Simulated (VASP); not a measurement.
# SiO₂, self-consistent run: which settings are enough?

SiO₂, Cm (no. 8), 6 atoms in the cell. PBEsol; PAW potentials Si, O (PBE set). VASP 6.6.1. The cell is changed on purpose: last atom moved by 0.08 Å along z, cell strained by -1.0% along z.

Wanted: stress within 0.2 GPa.

What the run is for: stress; Accuracy asked: standard.

POSCAR:
```
SiO2
1.0
    4.2331690000      0.0000000000      0.0000000000
    0.0000000000      4.2331690000      0.0000000000
    0.0000000000      0.0000000000      2.6665600500
Si O
2 4
Direct
    0.0000000000      0.0000000000      0.0000000000
    0.5000000000      0.5000000000      0.5000000000
    0.8068390000      0.1931610000      0.5000000000
    0.3068390000      0.3068390000      0.0000000000
    0.1931610000      0.8068390000      0.5000000000
    0.6931610000      0.6931610000      0.0297011900
```

The series start from Plane-wave cutoff (eV): 520; k-point mesh: 5 × 5 × 8; Precision mode (PREC): Accurate; Electronic threshold (eV): 1e-6; Bands in all (NBANDS): 30; Aspherical gradient terms in the spheres (LASPH): yes; Electronic algorithm: ALGO=Normal; Placing of the Fermi level (EFERMI): EFERMI=MIDGAP; Support grid and gradient cutoff: ADDGRID=False GGA_COMPAT=False. Each series keeps the choices made before it, and each single choice may use up half of a tolerance.

## Plane-wave cutoff (eV)

| Plane-wave cutoff (eV) | Stress, largest deviation (GPa) | SCF iterations | Time (s) |
|---|---|---|---|
| 320 | 44.91 | 12 | 8.4 |
| 400 | 8.85 | 12 | 10 |
| 460 | 1.28 | 12 | 14 |
| 520 | 0.08 | 12 | 12 |
| 600 | 0.42 | 12 | 16 |
| 700 | 0.46 | 12 | 19 |
| 840 (reference) | 0.00 | 12 | 25 |

Chosen: 840; the next looser run is off by more than half of the tolerance, so convergence isn't shown beyond this value.

## k-point mesh

| k-point mesh | Stress, largest deviation (GPa) | SCF iterations | Time (s) |
|---|---|---|---|
| 2 × 2 × 3 | 1.84 | 12 | 4.2 |
| 2 × 2 × 4 | 0.12 | 12 | 5.5 |
| 3 × 3 × 4 | 0.39 | 12 | 7.0 |
| 4 × 4 × 5 | 0.08 | 12 | 12 |
| 4 × 4 × 7 | 0.00 | 12 | 15 |
| 5 × 5 × 8 | 0.00 | 12 | 25 |
| 7 × 7 × 10 | 0.00 | 12 | 50 |
| 8 × 8 × 13 (reference) | 0.00 | 12 | 88 |

Chosen: 4 × 4 × 5, the loosest value from which every tighter one stays within half of the tolerance.

## Precision mode (PREC)

| Precision mode (PREC) | Stress, largest deviation (GPa) | SCF iterations | Time (s) |
|---|---|---|---|
| Low | 0.02 | 12 | 7.6 |
| Normal | 0.00 | 12 | 7.8 |
| Accurate (reference) | 0.00 | 12 | 12 |

Chosen: Low.

## Electronic threshold (eV)

| Electronic threshold (eV) | Stress, largest deviation (GPa) | SCF iterations | Time (s) |
|---|---|---|---|
| 0.001 | 0.21 | 9 | 7.4 |
| 0.0001 | 0.07 | 11 | 7.0 |
| 1e-5 | 0.06 | 11 | 8.3 |
| 1e-6 | 0.00 | 12 | 7.6 |
| 1e-7 | 0.00 | 13 | 8.4 |
| 1e-8 (reference) | 0.00 | 14 | 8.7 |

Chosen: 0.0001.

## Bands in all (NBANDS)

| Bands in all (NBANDS) | Stress, largest deviation (GPa) | SCF iterations | Time (s) |
|---|---|---|---|
| 17 | 0.23 | 10 | 4.2 |
| 18 | 0.05 | 11 | 5.4 |
| 20 | 0.08 | 11 | 5.2 |
| 22 | 0.04 | 11 | 5.6 |
| 30 | 0.03 | 11 | 7.0 |
| 44 (reference) | 0.00 | 11 | 9.5 |

Chosen: 18.

## Aspherical gradient terms in the spheres (LASPH)

| Aspherical gradient terms in the spheres (LASPH) | Stress, largest deviation (GPa) | SCF iterations | Time (s) |
|---|---|---|---|
| no | 0.04 | 11 | 4.1 |
| yes (reference) | 0.00 | 11 | 5.4 |

Chosen: no.

## Electronic algorithm

| Electronic algorithm | Stress, largest deviation (GPa) | SCF iterations | Time (s) |
|---|---|---|---|
| ALGO=Normal | 0.00 | 11 | 4.1 |
| ALGO=Fast | 0.42 | 12 | 4.5 |
| ALGO=VeryFast | 0.08 | 17 | 5.3 |
| ALGO=All ISEARCH=1 | 0.08 | 13 | 4.4 |
| ALGO=All ISEARCH=0 | 0.08 | 13 | 6.5 |
| ALGO=Damped TIME=0.4 | 0.18 | 19 | 6.1 |
| ALGO=Damped TIME=0.1 | 0.47 | 31 | 7.8 |

Chosen: ALGO=Normal; no other choice that stays within half of the tolerance saves 30 % of the time.

All of these runs have EDIFF = 0.0001, as chosen above.

## Placing of the Fermi level (EFERMI)

| Placing of the Fermi level (EFERMI) | Stress, largest deviation (GPa) | SCF iterations | Time (s) |
|---|---|---|---|
| EFERMI=MIDGAP | 0.00 | 11 | 4.1 |
| EFERMI=LEGACY | 0.00 | 11 | 5.7 |

Chosen: EFERMI=MIDGAP.

## Support grid and gradient cutoff

| Support grid and gradient cutoff | Stress, largest deviation (GPa) | SCF iterations | Time (s) |
|---|---|---|---|
| ADDGRID=False GGA_COMPAT=False | 0.00 | 11 | 4.1 |
| ADDGRID=True GGA_COMPAT=False | 0.02 | 11 | 4.6 |
| ADDGRID=False GGA_COMPAT=True | 0.00 | 11 | 4.8 |

Chosen: ADDGRID=False GGA_COMPAT=False.

## All choices together

| Input | Stress, largest deviation (GPa) | Time (s) |
|---|---|---|
| the program's defaults (naive) | 8.83 | 1.5 |
| chosen settings | 0.16 | 4.1 |
| reference settings throughout | 0.00 | 140 |

The chosen settings stay within the tolerance of the reference run, but the reference itself isn't shown to be converged in: Plane-wave cutoff (eV).

Values of the reference run: Stress: -3.687, 0.3749, -0.881, 0.3749, -3.687, -0.881, -0.881, -0.881, 1.584 GPa.

## The input

INCAR:
```
GGA = PS ; ISMEAR = 0
SIGMA = 0.03 ; LWAVE = F
LCHARG = F ; ISIF = 2
PREC = Low ; LASPH = F
LREAL = F ; ALGO = Normal
EDIFF = 1E-4 ; NELM = 120
GGA_COMPAT = F ; ENCUT = 840
EFERMI = MIDGAP ; KPAR = 2
NBANDS = 18 ; ADDGRID = F
```

KPOINTS:
```
Automatic mesh
0
Gamma
  4 4 5
  0 0 0
```

Commands:
```
cat potpaw_PBE.64/Si/POTCAR potpaw_PBE.64/O/POTCAR > POTCAR
mpirun -np 2 vasp_std > vasp.out
```

The chosen input took VASP 6.6.1 4.1 s on 2 cores (Intel Xeon 6975P-C (Granite Rapids)), a shared host.

## An input that fails: too few bands

VASP's message: The number of bands is not sufficient to hold all electrons. I am sorry, but this calculation does not make sense. If you want to calculate only selected states, you need to set either EFERMI or EREF. EREF specifies around which energy states are supposed to be calculated. I found NBANDS = 15, NELECT = ….

Changes against the starting input:
```
- NELM = 120
- NBANDS = 30
+ NELM = 96
+ NBANDS = 15
```
